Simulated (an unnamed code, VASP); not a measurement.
# Cross-check of TiS2 between VASP and the unnamed code

Wanted: the spread between two codes on one cell, functional and k mesh. The cell is taken from a series of runs on this material, whose earlier steps may have relaxed, scaled, displaced or heated it; both programs get it as it stands.

Calculated with the unnamed code; plane waves, with VASP 6.6.1 beside it; PBEsol with D3(BJ).

### 1. The starting structure

Symmetry: P-3m1, No. 164, trigonal system. Conventional cell: a = 3.340 Å, b = 3.340 Å, c = 5.521 Å, α = 90.00°, β = 90.00°, γ = 120.00°. Nearest to S lie 3 Ti at 2.40 Å. Ti has 6 S at 2.40 Å nearest. Farther neighbours and most contacts between anions are not listed.

Coordinates:

```cif
data_structure
_symmetry_space_group_name_H-M 'P 1'
_symmetry_Int_Tables_number 1
_cell_length_a 3.3399
_cell_length_b 3.3399
_cell_length_c 5.5213
_cell_angle_alpha 90.000
_cell_angle_beta 90.000
_cell_angle_gamma 120.000
_cell_volume 53.34
loop_
_atom_site_label
_atom_site_type_symbol
_atom_site_fract_x
_atom_site_fract_y
_atom_site_fract_z
_atom_site_occupancy
S1 S 0.33333 0.66667 0.25843 1
S2 S 0.66667 0.33333 0.74157 1
Ti3 Ti 0.00000 0.00000 0.00000 1
```

### 2. VASP: zone-centre phonons, PBEsol with D3(BJ)

Second derivatives magnify differences that forces hide, and they need a tight electronic threshold.

Lines of VASP's logs that name or quote its potential files are left out.

INCAR

```
SYSTEM = TiS2
PREC = Accurate
ENCUT = 500
EDIFF = 1E-08
NELM = 120
ISMEAR = 1
SIGMA = 0.2
LREAL = .FALSE.
ALGO = Normal
GGA = PS
IVDW = 12
NBANDS = 18
LASPH = .TRUE.
LORBIT = 11
LWAVE = .FALSE.
LCHARG = .FALSE.
ISIF = 2
IBRION = 6
NFREE = 2
POTIM = 0.015
NSW = 1
GGA_COMPAT = .FALSE.
KPAR = 2
```

POSCAR

```
TiS2
1.0
    3.3399335832      0.0000000000      0.0000000000
   -1.6699667916      2.8924673300      0.0000000000
    0.0000000000      0.0000000000      5.5212939359
S Ti
2 1
Direct
    0.3333333333      0.6666666667      0.2584335620
    0.6666666667      0.3333333333      0.7415664380
    0.0000000000      0.0000000000      0.0000000000
```

KPOINTS

```
Automatic mesh
0
Gamma
15 15 8
0 0 0
```

PAW data sets: S and Ti_sv (PBE family, release 64).

On the command line:

```console
$ mpirun -np 2 vasp_std
```

Numbers of over 12 decimals in the logs are rounded to 6 here.

The log of the run:

```text
[banner, memory and clock lines left out]
running    2 mpi-ranks, on    1 nodes
 distrk:  each k-point on    1 cores,    2 groups
 distr:  one band on    1 cores,    1 groups

 POSCAR found type information on POSCAR S Ti
 POSCAR found :  2 types and       3 ions
|                                                                             |
|               ----> ADVICE to this user running VASP <----                  |
|                                                                             |
|     You enforced a specific xc type in the INCAR file but a different       |
|     [... a line on the potential file left out ...]
|     I HOPE YOU KNOW WHAT YOU ARE DOING!                                     |
|                                                                             |

 LDA part: xc-table for (Slater+PW92), standard interpolation
 POSCAR, INCAR and KPOINTS ok, starting setup
 FFT: planning ... GRIDC
 FFT: planning ... GRID_SOFT
 FFT: planning ... GRID
 WAVECAR not read
 entering main loop
       N       E                     dE             d eps       ncg     rms          rms(c)
DAV:   1     0.204368557049E+03    0.20437E+03   -0.11513E+04  6920   0.132E+03
DAV:   2    -0.356023950605E+01   -0.20793E+03   -0.20249E+03  7284   0.348E+02
DAV:   3    -0.238209016687E+02   -0.20261E+02   -0.19675E+02 10014   0.102E+02
DAV:   4    -0.245769299286E+02   -0.75603E+00   -0.75489E+00  9142   0.185E+01
DAV:   5    -0.246029032013E+02   -0.25973E-01   -0.25966E-01 10260   0.318E+00    0.152E+01
DAV:   6    -0.221558093043E+02    0.24471E+01   -0.28473E+01  8294   0.464E+01    0.102E+01
DAV:   7    -0.213883027502E+02    0.76751E+00   -0.14746E+01  8704   0.291E+01    0.589E+00
DAV:   8    -0.211768040121E+02    0.21150E+00   -0.26100E+00  8104   0.136E+01    0.238E+00
DAV:   9    -0.211322439672E+02    0.44560E-01   -0.33817E-01  8452   0.481E+00    0.647E-01
DAV:  10    -0.211325519737E+02   -0.30801E-03   -0.16809E-02  8002   0.111E+00    0.303E-01
DAV:  11    -0.211336189042E+02   -0.10669E-02   -0.75513E-03  9914   0.650E-01    0.309E-01
DAV:  12    -0.211325219273E+02    0.10970E-02   -0.35898E-03  9264   0.443E-01    0.964E-02
DAV:  13    -0.211324868472E+02    0.35080E-04   -0.29751E-04  8488   0.132E-01    0.383E-02
DAV:  14    -0.211324787931E+02    0.80541E-05   -0.44473E-05  8146   0.402E-02    0.780E-03
DAV:  15    -0.211324785811E+02    0.21198E-06   -0.20648E-06 10256   0.949E-03    0.434E-03
DAV:  16    -0.211324784950E+02    0.86158E-07   -0.43406E-07  7622   0.468E-03    0.144E-03
DAV:  17    -0.211324785744E+02   -0.79436E-07   -0.76074E-08  9176   0.166E-03    0.110E-03
DAV:  18    -0.211324785560E+02    0.18349E-07   -0.80021E-09  4388   0.754E-04    0.590E-04
DAV:  19    -0.211324785657E+02   -0.97025E-08   -0.11412E-08  4136   0.884E-04
   1 F= -.22205817E+02 E0= -.22206496E+02  d E =0.203770E-02
[... from here on, the cycles between the ionic steps are left out ...]
   2 F= -.22205326E+02 E0= -.22206002E+02  d E =0.202902E-02
   3 F= -.22205326E+02 E0= -.22206002E+02  d E =0.202904E-02
   4 F= -.22204797E+02 E0= -.22205454E+02  d E =0.197158E-02
   5 F= -.22204484E+02 E0= -.22205180E+02  d E =0.208785E-02
   6 F= -.22205432E+02 E0= -.22206101E+02  d E =0.200789E-02
   7 F= -.22205432E+02 E0= -.22206101E+02  d E =0.200788E-02
   8 F= -.22204149E+02 E0= -.22204824E+02  d E =0.202508E-02
 Finite differences progress:
  Degree of freedom:   4/  4
  Displacement:        1/  2
  Total:               7/  8
 bond charge predicted
       N       E                     dE             d eps       ncg     rms          rms(c)
DAV:   1    -0.211035777014E+02    0.27234E-01   -0.24854E+00  8816   0.365E+01    0.431E-01
DAV:   2    -0.211306244678E+02   -0.27047E-01   -0.30248E-01  6918   0.461E+00    0.211E-01
DAV:   3    -0.211308886428E+02   -0.26417E-03   -0.60496E-03  9016   0.694E-01    0.126E-01
DAV:   4    -0.211308440302E+02    0.44613E-04   -0.13573E-03  8838   0.298E-01    0.823E-02
DAV:   5    -0.211308097875E+02    0.34243E-04   -0.30473E-04  8838   0.144E-01    0.308E-02
DAV:   6    -0.211308117837E+02   -0.19962E-05   -0.17575E-05  8794   0.348E-02    0.202E-02
DAV:   7    -0.211308116662E+02    0.11752E-06   -0.28802E-06  8144   0.119E-02    0.663E-03
DAV:   8    -0.211308117033E+02   -0.37127E-07   -0.78559E-07  8196   0.636E-03    0.161E-03
DAV:   9    -0.211308116876E+02    0.15684E-07   -0.13252E-07  7962   0.280E-03    0.177E-03
DAV:  10    -0.211308116868E+02    0.77307E-09   -0.77320E-09  4398   0.596E-04
   9 F= -.22204149E+02 E0= -.22204824E+02  d E =0.202507E-02
 Finite differences progress:
  Degree of freedom:   4/  4
  Displacement:        2/  2
  Total:               8/  8
```

OUTCAR, selected parts (step 2):

```text
ion  position               nearest neighbor table
   1  0.333  0.667  0.258-   3 2.40   3 2.40   3 2.40
   2  0.667  0.333  0.742-   3 2.40   3 2.40   3 2.40
   3  0.000  0.000  0.000-   1 2.40   2 2.40   1 2.40   2 2.40   2 2.40   1 2.40

  LATTYP: Found a hexagonal cell.
 ALAT       =     3.3399335832
 C/A-ratio  =     1.6531148894

 Subroutine GETGRP returns: Found 12 space group operations
 (whereof 12 operations were pure point group operations)

The static configuration has the point symmetry D_3d.

 Found    192 irreducible k-points:

   k-points           NKPTS =    192   k-points in BZ     NKDIM =    192   number of bands    NBANDS=     18

   dimension x,y,z NGX =    24 NGY =   24 NGZ =   40
   dimension x,y,z NGXF=    48 NGYF=   48 NGZF=   80

   ENCUT  =  500.0 eV  36.75 Ry    6.06 a.u.   6.09  6.09 10.07*2*pi/ulx,y,z

   NELECT =      24.0000    total number of electrons

 k-points in reciprocal lattice and weights: Automatic mesh
   0.00000000  0.00000000  0.00000000       0.001
   0.06666667 -0.00000000  0.00000000       0.003
   0.13333333  0.00000000  0.00000000       0.003
   0.20000000  0.00000000  0.00000000       0.003
   0.26666667  0.00000000  0.00000000       0.003
   0.33333333 -0.00000000  0.00000000       0.003
   0.40000000 -0.00000000  0.00000000       0.003
   0.46666667  0.00000000  0.00000000       0.003
   0.06666667  0.06666667  0.00000000       0.003
[...]
0.33333333  0.26666667  0.50000000       0.007
   0.33333333  0.33333333  0.50000000       0.001

 Edisp (eV)   -1.07334

 average (electrostatic) potential at core
       1 -85.0273       2 -85.0767       3 -75.0846

 E-fermi :   6.1757

 k-point     1 :       0.0000    0.0000    0.0000
  band No.  band energies     occupation
    ...
      5      -7.8954      2.00000
      6      -5.9390      2.00000
      7       0.3838      2.00000
      8       3.4227      2.00000
      9       3.4227      2.00000
     10       6.3677     -0.04099
     11       6.4305     -0.07022
     12       6.4305     -0.07022
     13       6.7454     -0.00042
     14       6.7454     -0.00042
    ...

 k-point     2 :       0.0667   -0.0000    0.0000
  band No.  band energies     occupation
    ...
      7       0.4547      2.00000
      8       3.3107      2.00000
      9       3.4428      2.00000
     10       5.8548      2.04572
     11       6.0717      1.76165
     12       6.3501     -0.01256
     13       6.8764     -0.00001
     14       7.0762     -0.00000
     15       7.2026     -0.00000
     16       9.6486     -0.00000
    ...

 k-point     3 :       0.1333    0.0000    0.0000
  band No.  band energies     occupation
    ...
      8       3.0332      2.00000
      9       3.4961      2.00000
     10       4.9178      2.00000
     11       5.6164      2.00056
     12       6.1936      0.84918
     13       6.8182     -0.00005
     14       7.4372     -0.00000
     15       7.4705     -0.00000
     16       9.5582     -0.00000
     17       9.7378     -0.00000
    ...

 Edisp (eV)   -1.07334

  Total      -0.86004    -0.86004    -0.83587     0.00000     0.00000     0.00000
  in kB     -25.83330   -25.83330   -25.10731     0.00000     0.00000     0.00000
  external pressure =      -25.59 kB  Pullay stress =        0.00 kB

  energy-cutoff  :      500.00
  volume of cell :       53.34
      direct lattice vectors                 reciprocal lattice vectors
     3.339933583  0.000000000  0.000000000     0.299407151  0.172862799  0.000000000
    -1.669966792  2.892467330  0.000000000     0.000000000  0.345725599  0.000000000
     0.000000000  0.000000000  5.521293936     0.000000000  0.000000000  0.181116965

 POSITION                                       TOTAL-FORCE (eV/Angst)
 -----------------------------------------------------------------------------------
     -0.00000      1.92831      1.42689        -0.000000      0.000000     -0.100321
      1.66997      0.96416      4.09441        -0.000000      0.000000     -0.122250
      0.00000      0.00000     -0.01500         0.000000     -0.000000      0.222571
 -----------------------------------------------------------------------------------
    total drift:                                0.000002      0.000000     -0.000043

  FREE ENERGIE OF THE ION-ELECTRON SYSTEM (eV)
  ---------------------------------------------------
  free  energy   TOTEN  =       -22.2041492736 eV

  energy  without entropy=      -22.2061743440  energy(sigma->0) =      -22.20482430

 Eigenvectors and eigenvalues of the dynamical matrix
 ----------------------------------------------------

   1 f  =   11.502471 THz    72.272154 2PiTHz  383.681118 cm-1    47.570374 meV
             X         Y         Z           dx          dy          dz
     -0.000000  1.928312  1.426888     0.000000    0.000000    0.462365
      1.669967  0.964156  4.094406     0.000000    0.000000    0.462365
      0.000000  0.000000  0.000000    -0.000000   -0.000000   -0.756596

   2 f  =   10.138926 THz    63.704749 2PiTHz  338.198158 cm-1    41.931209 meV
             X         Y         Z           dx          dy          dz
     -0.000000  1.928312  1.426888    -0.000000    0.000000   -0.707107
      1.669967  0.964156  4.094406    -0.000000    0.000000    0.707107
      0.000000  0.000000  0.000000    -0.000000   -0.000000    0.000000

   3 f  =    7.313257 THz    45.950546 2PiTHz  243.943980 cm-1    30.245185 meV
             X         Y         Z           dx          dy          dz
     -0.000000  1.928312  1.426888     0.707107   -0.000000    0.000000
      1.669967  0.964156  4.094406    -0.707107    0.000000   -0.000000
      0.000000  0.000000  0.000000    -0.000000    0.000000    0.000000

   4 f  =    7.313257 THz    45.950546 2PiTHz  243.943980 cm-1    30.245185 meV
             X         Y         Z           dx          dy          dz
     -0.000000  1.928312  1.426888    -0.000000   -0.707107    0.000000
      1.669967  0.964156  4.094406    -0.000000    0.707107   -0.000000
      0.000000  0.000000  0.000000    -0.000000   -0.000000    0.000000

   5 f  =    5.517536 THz    34.667702 2PiTHz  184.045195 cm-1    22.818686 meV
             X         Y         Z           dx          dy          dz
     -0.000000  1.928312  1.426888     0.462155   -0.000003   -0.000000
      1.669967  0.964156  4.094406     0.462155   -0.000003    0.000000
      0.000000  0.000000  0.000000    -0.756852    0.000004   -0.000000

   6 f  =    5.517536 THz    34.667702 2PiTHz  184.045195 cm-1    22.818686 meV
             X         Y         Z           dx          dy          dz
     -0.000000  1.928312  1.426888    -0.000003   -0.462155   -0.000000
      1.669967  0.964156  4.094406    -0.000003   -0.462155   -0.000000
      0.000000  0.000000  0.000000     0.000004    0.756852   -0.000000

   7 f/i=    0.001255 THz     0.007883 2PiTHz    0.041848 cm-1     0.005189 meV
             X         Y         Z           dx          dy          dz
     -0.000000  1.928312  1.426888     0.000000    0.000000   -0.534994
      1.669967  0.964156  4.094406     0.000000    0.000000   -0.534994
      0.000000  0.000000  0.000000     0.000000    0.000000   -0.653882

   8 f/i=    0.001555 THz     0.009772 2PiTHz    0.051881 cm-1     0.006432 meV
             X         Y         Z           dx          dy          dz
     -0.000000  1.928312  1.426888    -0.472695   -0.250942   -0.000000
      1.669967  0.964156  4.094406    -0.472695   -0.250942   -0.000000
      0.000000  0.000000  0.000000    -0.577282   -0.306464   -0.000000

   9 f/i=    0.001555 THz     0.009772 2PiTHz    0.051881 cm-1     0.006432 meV
             X         Y         Z           dx          dy          dz
     -0.000000  1.928312  1.426888     0.250942   -0.472695   -0.000000
      1.669967  0.964156  4.094406     0.250942   -0.472695   -0.000000
      0.000000  0.000000  0.000000     0.306464   -0.577282   -0.000000

 ELASTIC MODULI CONTR FROM IONIC RELAXATION (kBar)
 Direction    XX          YY          ZZ          XY          YZ          ZX
 --------------------------------------------------------------------------------
 XX        -429.1538   -296.3509   -670.1335     -0.0000    220.2536      0.0000
 YY        -296.3509   -429.1538   -670.1335     -0.0000   -220.2536      0.0000
 ZZ        -670.1335   -670.1335  -1237.9767     -0.0000     -0.0000      0.0000
 XY          -0.0000     -0.0000     -0.0000    -66.4014     -0.0000    220.2535
 YZ         220.2536   -220.2536     -0.0000     -0.0000   -730.5813      0.0000
 ZX           0.0000      0.0000      0.0000    220.2535      0.0000   -730.5810
 --------------------------------------------------------------------------------

 total charge
# of ion       s       p       d       tot
------------------------------------------
    1        1.352   2.355   0.000   3.707
    2        1.352   2.355   0.000   3.707
    3        2.196   6.209   1.860  10.265
--------------------------------------------------
tot          4.899  10.920   1.860  17.679

[... 3 further parts left out ...]
```

CONTCAR:

```
TiS2
   1.00000000000000
     3.3399335832000001    0.0000000000000000    0.0000000000000000
    -1.6699667916000001    2.8924673300000001    0.0000000000000000
     0.0000000000000000    0.0000000000000000    5.5212939359000002
  S               Ti
     2     1
Direct
     0.3333333332999970    0.6666666667000030    0.2584335620000004
     0.6666666667000030    0.3333333332999970    0.7415664379999996
     0.0000000000000000    0.0000000000000000   -0.0027167544735245
```

This run has no spin polarisation, so a moment on Ti, if there is one, isn't seen.

Levels, forces or a CONTCAR printed for this step are those of its last displaced cell, not of the structure at rest.

[end of part 1 of 2]

[Lines on the potential files, build, host, timing and source positions are cut from VASP's logs without a mark.]

[Logs are printed without paths, hosts, clocks, repeated set-up lines and the standing remarks that a program may print on its own settings, such as how far it seeks lower states.]

[Hosts, paths, dates, database ids (printed as entryN), source tags and the programs' standing remarks are cut or masked in the printed files.]

[VASP runs that did not converge can be left out without a line of their own.]
